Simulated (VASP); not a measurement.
# CaZn3 (Pm-3m) in VASP: further runs

Aim: see how the results for CaZn3 move with the level of theory and the settings. Levels: LDA, PBEsol, r2SCAN. Tasks: single point.

All numbers are computed with VASP 6.6.1; they aren't measurements. Logs are shortened: lines on timing, memory, paths and dates and some standing lists are left out, and cuts for length are marked.

### Step 1. The cell of the first run

It takes space group Pm-3m (No. 221, cubic). Conventional cell: a = 4.335 Å, b = 4.335 Å, c = 4.335 Å, α = 90.00°, β = 90.00°, γ = 90.00°. Ca (site symmetry m-3m) has 12 Zn at 3.07 Å within 4.0 Å. Within 4.0 Å of Zn (site symmetry 4/mmm) lie 4 Ca at 3.07 Å and 8 Zn at 3.07 Å.

### Step 2. Single point, LDA

The input, INCAR:

```
ALGO = Normal
EDIFF = 1E-6
ENCUT = 500
GGA_COMPAT = False
ISIF = 2
ISMEAR = -1
LASPH = True
LCHARG = True
LELF = True
LREAL = False
LVHAR = True
LWAVE = False
NBANDS = 31
NELM = 120
PREC = Accurate
SIGMA = 0.1
```

The input, KPOINTS:

```
k-points
0
Gamma
  5 5 5
```

The input, POSCAR:

```
CaZn3
1.0
    4.3348360000      0.0000000000      0.0000000000
    0.0000000000      4.3348360000      0.0000000000
    0.0000000000      0.0000000000      4.3348360000
Ca Zn
1 3
Direct
    0.0000000000      0.0000000000      0.0000000000
    0.5000000000      0.5000000000      0.0000000000
    0.0000000000      0.5000000000      0.5000000000
    0.5000000000      0.0000000000      0.5000000000
```

Potentials or basis: VASP PAW LDA potentials, release 64 (Ca_sv, Zn).

Started as:

```sh
> cat potpaw_LDA.64/Ca_sv/POTCAR potpaw_LDA.64/Zn/POTCAR > POTCAR
> mpirun -np 1 vasp_std > vasp.out
```

OUTCAR:

```text
EDIFF = 1E-6
   ENCUT = 500
   ISIF = 2
   ISMEAR = -1
   LASPH = True
   LREAL = False
   NELM = 120
   PREC = Accurate

 ion  position               nearest neighbor table
   1  0.000  0.000  0.000-   2 3.07   3 3.07   4 3.07   3 3.07   4 3.07   2 3.07   3 3.07   3 3.07
                             2 3.07   4 3.07   4 3.07   2 3.07
   2  0.500  0.500  0.000-   1 3.07   1 3.07   1 3.07   1 3.07
   3  0.000  0.500  0.500-   1 3.07   1 3.07   1 3.07   1 3.07
   4  0.500  0.000  0.500-   1 3.07   1 3.07   1 3.07   1 3.07

  LATTYP: Found a simple cubic cell.
 ALAT       =     4.3348360000

  Lattice vectors:

 A1 = (   4.3348360000,   0.0000000000,   0.0000000000)
 A2 = (   0.0000000000,   4.3348360000,   0.0000000000)
 A3 = (   0.0000000000,   0.0000000000,   4.3348360000)

Analysis of symmetry for initial positions (statically):
=====================================================================
 Subroutine PRICEL returns:
 Original cell was already a primitive cell.

 Routine SETGRP: Setting up the symmetry group for a
 simple cubic supercell.

 Subroutine GETGRP returns: Found 48 space group operations
 (whereof 48 operations were pure point group operations)
 out of a pool of 48 trial point group operations.

The static configuration has the point symmetry O_h .

Analysis of symmetry for dynamics (positions and initial velocities):
=====================================================================
 Subroutine PRICEL returns:
 Original cell was already a primitive cell.

 Routine SETGRP: Setting up the symmetry group for a
 simple cubic supercell.

 Subroutine GETGRP returns: Found 48 space group operations
 (whereof 48 operations were pure point group operations)
 out of a pool of 48 trial point group operations.

The dynamic configuration has the point symmetry O_h .

 Subroutine INISYM returns: Found 48 space group operations
 (whereof 48 operations are pure point group operations),
 and found     1 'primitive' translations

----------------------------------------------------------------------------------------

                                     Primitive cell

  volume of cell :      81.4550

  direct lattice vectors                    reciprocal lattice vectors
     4.334836000  0.000000000  0.000000000     0.230689235  0.000000000  0.000000000
     0.000000000  4.334836000  0.000000000     0.000000000  0.230689235  0.000000000
     0.000000000  0.000000000  4.334836000     0.000000000  0.000000000  0.230689235

  length of vectors
     4.334836000  4.334836000  4.334836000     0.230689235  0.230689235  0.230689235

  position of ions in fractional coordinates (direct lattice)
     0.000000000  0.000000000  0.000000000
     0.500000000  0.500000000  0.000000000
     0.000000000  0.500000000  0.500000000
     0.500000000  0.000000000  0.500000000

  ion indices of the primitive-cell ions
   primitive index   ion index
                 1           1
                 2           2
                 3           3
                 4           4

----------------------------------------------------------------------------------------

 KPOINTS: k-points

Automatic generation of k-mesh.
 Grid dimensions read from file:
 generate k-points for:    5    5    5

 Generating k-lattice:

  Cartesian coordinates                     Fractional coordinates (reciprocal lattice)
     0.046137847  0.000000000  0.000000000     0.200000000  0.000000000  0.000000000
     0.000000000  0.046137847  0.000000000     0.000000000  0.200000000  0.000000000
     0.000000000  0.000000000  0.046137847     0.000000000  0.000000000  0.200000000

  Length of vectors
     0.046137847  0.046137847  0.046137847

  Shift w.r.t. Gamma in fractional coordinates (k-lattice)
     0.000000000  0.000000000  0.000000000

 Subroutine IBZKPT returns following result:
 ===========================================

 Found     10 irreducible k-points:

 Following reciprocal coordinates:
            Coordinates               Weight
  0.000000  0.000000  0.000000      1.000000
  0.200000  0.000000  0.000000      6.000000
  0.400000  0.000000  0.000000      6.000000
  0.200000  0.200000  0.000000     12.000000
  0.400000  0.200000  0.000000     24.000000
  0.400000  0.400000  0.000000     12.000000
  0.200000  0.200000  0.200000      8.000000
  0.400000  0.200000  0.200000     24.000000
  0.400000  0.400000  0.200000     24.000000
  0.400000  0.400000  0.400000      8.000000
   k-points           NKPTS =     10   k-points in BZ     NKDIM =     10   number of bands    NBANDS=     31
   number of dos      NEDOS =    301   number of ions     NIONS =      4
   total plane-waves  NPLWV =  32768
   dimension x,y,z NGX =    32 NGY =   32 NGZ =   32
   dimension x,y,z NGXF=    64 NGYF=   64 NGZF=   64
   ions per type =               1   3
   NGX,Y,Z   is equivalent  to a cutoff of  12.27, 12.27, 12.27 a.u.
   NGXF,Y,Z  is equivalent  to a cutoff of  24.54, 24.54, 24.54 a.u.
 SYSTEM =  unknown system
   PREC   = accura    normal or accurate (medium, high low for compatibility)
   ISTART =      0    job   : 0-new  1-cont  2-samecut
   ICHARG =      2    charge: 1-file 2-atom 10-const
   ISPIN  =      1    spin polarized calculation?
   LNONCOLLINEAR =      F non collinear calculations
   LSORBIT =      F    spin-orbit coupling
   LASPH  =      T    aspherical Exc in radial PAW
   ENCUT  =  500.0 eV  36.75 Ry    6.06 a.u.   7.90  7.90  7.90*2*pi/ulx,y,z
   NELM   =    120;   NELMIN=  2; NELMDL= -5     # of ELM steps
   EDIFF  = 0.1E-05   stopping-criterion for ELM
   LREAL  =      F    real-space projection
   EDIFFG = 0.1E-04   stopping-criterion for IOM
   NSW    =      0    number of steps for IOM
   IBRION =     -1    ionic relax: 0-MD 1-quasi-New 2-CG
   NFREE  =      0    steps in history (QN), initial steepest desc. (CG)
   ISIF   =      2    stress and relaxation
   ISYM   =      2    0-nonsym 1-usesym 2-fastsym
   POTIM  = 0.5000    time-step for ionic-motion
   TEBEG  =    0.0;   TEEND  =   0.0 temperature during run
   PSTRESS=    0.0 pullay stress
   NELECT =      46.0000    total number of electrons
   NUPDOWN=      -1.0000    fix difference up-down
   EMIN   =  10.00;   EMAX   =-10.00  energy-range for DOS
   EFERMI =   0.00;   METHOD = LEGACY
   ISMEAR =    -1;   SIGMA  =   0.10  broadening in eV -4-tet -1-fermi 0-gaus
   EFERMI_NEDOS =   21; number of points for ismear=-14 and -15
   IALGO  =     38    algorithm
   IMIX   =      4    mixing-type and parameters
     AMIX     =   0.40;   BMIX     =  1.00
     AMIX_MAG =   1.60;   BMIX_MAG =  1.00
  volume/ion in A,a.u.               =      20.36       137.42
  Fermi-wavevector in a.u.,A,eV,Ry     =   1.353178  2.557135 24.913483  1.831089
  Thomas-Fermi vector in A             =   2.480455
   LORBIT       =      0    0 simple, 1 ext, 2 COOP (PROOUT), +10 PAW based schemes
   GGA     = CA    functional components
   LHFCALC =     F    Hartree Fock is set to
   AEXX    =    0.0000 exact exchange contribution
   IVDW    =     0    specifies the selected vdW correction
   LEPSILON=     F    determine dielectric tensor
   LRPA    =     F    only Hartree local field effects (RPA)
 non-spin polarized calculation
  energy-cutoff  :      500.00
  volume of cell :       81.46
 maximum number of plane-waves:      2103
 NGX is ok and might be reduce to    32
   NGX = 15   NGY = 15   NGZ = 15

 number of electron      46.0000029 magnetization

 Free energy of the ion-electron system (eV)
  ---------------------------------------------------
  ext. energy  EPLUGINS =         0.00000000
  ---------------------------------------------------
  free energy    TOTEN  =        -7.98968185 eV

  energy without entropy =       -7.91503083  energy(sigma->0) =       -7.95235634

 E-fermi :   2.2630     XC(G=0): -10.5052

 val. band max:        2.1647367729   @ k =   0.4000   0.4000   0.4000
 cond. band min:       2.3694318502   @ k =   0.4000   0.2000   0.2000
 fundamental gap:      0.2046950772
 Fermi energy:         2.2630124476

 k-point     1 :       0.0000    0.0000    0.0000
  band No.  band energies     occupation
      1     -38.0498      2.00000
      2     -19.4044      2.00000
      3     -19.4044      2.00000
      4     -19.4044      2.00000
      5      -5.6508      2.00000
      6      -5.2303      2.00000
[... 23 lines left out ...]
     30       7.6855      0.00000
     31       7.6855      0.00000

 k-point     2 :       0.2000    0.0000    0.0000
  band No.  band energies     occupation
      1     -38.0493      2.00000
      2     -19.4195      2.00000
      3     -19.4038      2.00000
      4     -19.4038      2.00000
      5      -5.3577      2.00000
      6      -5.2063      2.00000
[... 23 lines left out ...]
     30       7.5154      0.00000
     31       8.6583      0.00000

 k-point     3 :       0.4000    0.0000    0.0000
  band No.  band energies     occupation
      1     -38.0484      2.00000
      2     -19.4438      2.00000
      3     -19.4027      2.00000
      4     -19.4027      2.00000
      5      -5.1638      2.00000
      6      -5.1443      2.00000
[... 23 lines left out ...]
     30       7.2203      0.00000
     31       8.1511      0.00000

 k-point     4 :       0.2000    0.2000    0.0000
  band No.  band energies     occupation
      1     -38.0487      2.00000
      2     -19.4194      2.00000
      3     -19.4170      2.00000
      4     -19.4031      2.00000
      5      -5.2254      2.00000
      6      -5.1789      2.00000
[... 23 lines left out ...]
     30       7.2163      0.00000
     31       8.0588      0.00000

 k-point     5 :       0.4000    0.2000    0.0000
  band No.  band energies     occupation
      1     -38.0478      2.00000
      2     -19.4416      2.00000
      3     -19.4161      2.00000
      4     -19.4020      2.00000
      5      -5.1323      2.00000
      6      -5.1159      2.00000
[... 23 lines left out ...]
     30       7.2411      0.00000
     31       8.0746      0.00000

 k-point     6 :       0.4000    0.4000    0.0000
  band No.  band energies     occupation
      1     -38.0470      2.00000
      2     -19.4383      2.00000
      3     -19.4374      2.00000
      4     -19.4009      2.00000
      5      -5.1000      2.00000
      6      -5.0672      2.00000
[... 23 lines left out ...]
     30       7.2534      0.00000
     31       7.3291      0.00000

 k-point     7 :       0.2000    0.2000    0.2000
  band No.  band energies     occupation
      1     -38.0482      2.00000
      2     -19.4193      2.00000
      3     -19.4158      2.00000
      4     -19.4158      2.00000
      5      -5.2243      2.00000
      6      -5.1463      2.00000
[... 23 lines left out ...]
     30       7.1583      0.00000
     31       7.1850      0.00000

 k-point     8 :       0.4000    0.2000    0.2000
  band No.  band energies     occupation
      1     -38.0473      2.00000
      2     -19.4393      2.00000
      3     -19.4159      2.00000
      4     -19.4137      2.00000
      5      -5.1701      2.00000
      6      -5.1036      2.00000
[... 23 lines left out ...]
     30       6.8460      0.00000
     31       8.5685      0.00000

 k-point     9 :       0.4000    0.4000    0.2000
  band No.  band energies     occupation
      1     -38.0465      2.00000
      2     -19.4360      2.00000
      3     -19.4351      2.00000
      4     -19.4127      2.00000
      5      -5.1573      2.00000
      6      -5.1207      2.00000
[... 23 lines left out ...]
     30       7.6714      0.00000
     31       7.8561      0.00000

 k-point    10 :       0.4000    0.4000    0.4000
  band No.  band energies     occupation
      1     -38.0457      2.00000
      2     -19.4327      2.00000
      3     -19.4314      2.00000
      4     -19.4314      2.00000
      5      -5.2070      2.00000
      6      -5.1990      2.00000
[... 23 lines left out ...]
     30       7.8326      0.00000
     31       7.8326      0.00000

------------------------ aborting loop because EDIFF is reached ----------------------------------------

  FORCE on cell =-STRESS in cart. coord.  units (eV):
  Direction    XX          YY          ZZ          XY          YZ          ZX
  --------------------------------------------------------------------------------------
  -------------------------------------------------------------------------------------
  Total       -2.6018565     -2.6018565     -2.6018565     -0.0000000     -0.0000000     -0.0000000
  in kB      -51.1771278    -51.1771278    -51.1771278     -0.0000000     -0.0000000     -0.0000000
  external PRESSURE =     -51.1771278 kB  Pullay stress =       0.0000000 kB

 VOLUME and BASIS-vectors are now :
 -----------------------------------------------------------------------------
  energy-cutoff  :      500.00
  volume of cell :       81.46
      direct lattice vectors                 reciprocal lattice vectors
     4.334836000  0.000000000  0.000000000     0.230689235  0.000000000  0.000000000
     0.000000000  4.334836000  0.000000000     0.000000000  0.230689235  0.000000000
     0.000000000  0.000000000  4.334836000     0.000000000  0.000000000  0.230689235

 POSITION                                       TOTAL-FORCE (eV/Angst)
 -----------------------------------------------------------------------------------
      0.00000      0.00000      0.00000         0.000000      0.000000      0.000000
      2.16742      2.16742      0.00000         0.000000      0.000000      0.000000
      0.00000      2.16742      2.16742         0.000000      0.000000      0.000000
      2.16742      0.00000      2.16742         0.000000      0.000000      0.000000
 -----------------------------------------------------------------------------------
    total drift:                                0.000000     -0.000000     -0.000000

  FREE ENERGIE OF THE ION-ELECTRON SYSTEM (eV)
  ---------------------------------------------------
  free  energy   TOTEN  =        -7.9896818516 eV

  energy  without entropy=       -7.9150308316  energy(sigma->0) =       -7.95235634
```

Wall time 15 s (1 thread of Intel Xeon Platinum 8375C at 2.90GHz (Ice Lake), shared host); peak memory 0.16 GiB.

What came out:

| Property | Result |
| --- | --- |
| Free energy | -7.9897 eV |
| Pressure | -5.1 GPa |
| Band gap on the k mesh | zero (bands 23 and 24 overlap by 1.09 eV) |

Levels at points of the mesh, in eV from the Fermi level:
```tsv
k point	band 20	band 21	band 22	band 23	band 24	band 25
(0.00, 0.00, 0.00)	-6.82	-0.80	-0.80	0.18	0.18	0.18
```

Caveat: the cell stands under tension.

### Step 3. Single point, PBEsol

The input, INCAR:

```
SYSTEM = CaZn3
  ALGO = Normal
  EDIFF = 1E-6
  ENCUT = 500
  GGA = PS
  GGA_COMPAT = .FALSE.
  ISIF = 2
  ISMEAR = -1
  LASPH = .TRUE.
  LCHARG = .FALSE.
  LREAL = .FALSE.
  LWAVE = .FALSE.
  NBANDS = 31
  NELM = 120
  PREC = Accurate
  SIGMA = 0.1
```

The input, KPOINTS:

```
k-points
0
G
  5 5 5
  0 0 0
```

POSCAR is that of step 2.

Potentials or basis: VASP PAW PBE potentials, release 64 (Ca_sv, Zn).

Started as:

```sh
> cat potpaw_PBE.64/Ca_sv/POTCAR potpaw_PBE.64/Zn/POTCAR > POTCAR
> mpirun -np 1 vasp_std > vasp.out
```

Wall time 16 s (1 thread of Intel Xeon Platinum 8375C at 2.90GHz (Ice Lake), shared host); peak memory 0.18 GiB.

It converged, with:

```
Free energy            : -7.1126 eV
Pressure               : -2.9 GPa
Band gap on the k mesh : zero (bands 23 and 24 overlap by 1.12 eV)
```

Levels at points of the mesh, in eV from the Fermi level:
| k point | band 19 | band 20 | band 21 | band 22 | band 23 | band 24 | band 25 | band 26 |
| --- | --- | --- | --- | --- | --- | --- | --- | --- |
| (0.00, 0.00, 0.00) | -6.71 | -6.71 | -0.74 | -0.74 | 0.16 | 0.16 | 0.16 | 3.78 |

Caveat: the PAW data sets were made with another functional, which shifts forces and pressure a little.

### Step 4. Single point, r2SCAN

POSCAR is that of step 3.

The input, INCAR.step1:

```
ALGO = Normal
EDIFF = 1E-5
ENCUT = 550
GGA = PE
GGA_COMPAT = False
ISMEAR = -1
LASPH = True
LCHARG = False
LREAL = False
LWAVE = True
NBANDS = 31
NELM = 120
PREC = Accurate
SIGMA = 0.1
```

The input, INCAR.step2:

```
ALGO = Normal
EDIFF = 1E-6
ENCUT = 550
GGA_COMPAT = False
ISIF = 2
ISMEAR = -1
ISTART = 1
LASPH = True
LCHARG = False
LMIXTAU = True
LREAL = False
LWAVE = False
METAGGA = R2SCAN
NBANDS = 31
NELM = 120
PREC = Accurate
SIGMA = 0.1
```

The input, KPOINTS:

```
k-points
0
Gamma
  5 5 5
```

Started as:

```sh
> cat potpaw_PBE.64/Ca_sv/POTCAR potpaw_PBE.64/Zn/POTCAR > POTCAR
> cp INCAR.step1 INCAR
> mpirun -np 1 vasp_std > vasp.out
> cp INCAR.step2 INCAR
> mpirun -np 1 vasp_std > vasp.out
```

Wall time 74 s (1 thread of Intel Xeon Platinum 8375C at 2.90GHz (Ice Lake), shared host); peak memory 0.22 GiB.

It converged, with:

- Free energy: -33.9537 eV
- Pressure: -1.7 GPa
- Band gap on the k mesh: zero (bands 23 and 24 overlap by 1.23 eV)

Levels at points of the mesh, in eV from the Fermi level:
```tsv
k point	band 19	band 20	band 21	band 22	band 23	band 24	band 25	band 26
(0.00, 0.00, 0.00)	-7.05	-7.05	-0.69	-0.69	0.09	0.09	0.09	4.13
```

Caveat: the PAW data sets were made with another functional, which shifts forces and pressure a little.

### Step 5. The runs side by side

| level | potentials or basis | cutoff (eV) | gap on the mesh (eV) | pressure (GPa) |
| --- | --- | --- | --- | --- |
| LDA | VASP PAW LDA potentials, release 64 (Ca_sv, Zn) | 500 | none | -5.1 |
| PBEsol | VASP PAW PBE potentials, release 64 (Ca_sv, Zn) | 500 | none | -2.9 |
| r2SCAN | VASP PAW PBE potentials, release 64 (Ca_sv, Zn) | 550 | none | -1.7 |

Alike in all rows: task single point; no spin polarisation; cell as given; k mesh 5 × 5 × 5; smearing fermi-dirac 0.1 eV.

Caveats: the PAW data sets were made with another functional, which shifts forces and pressure a little (at least some runs); the cell stands under tension (at least some runs).

Absolute energies hang on the potentials; compare differences alone.

The gap in the log of VASP goes by the Fermi energy; the results here count the filled bands.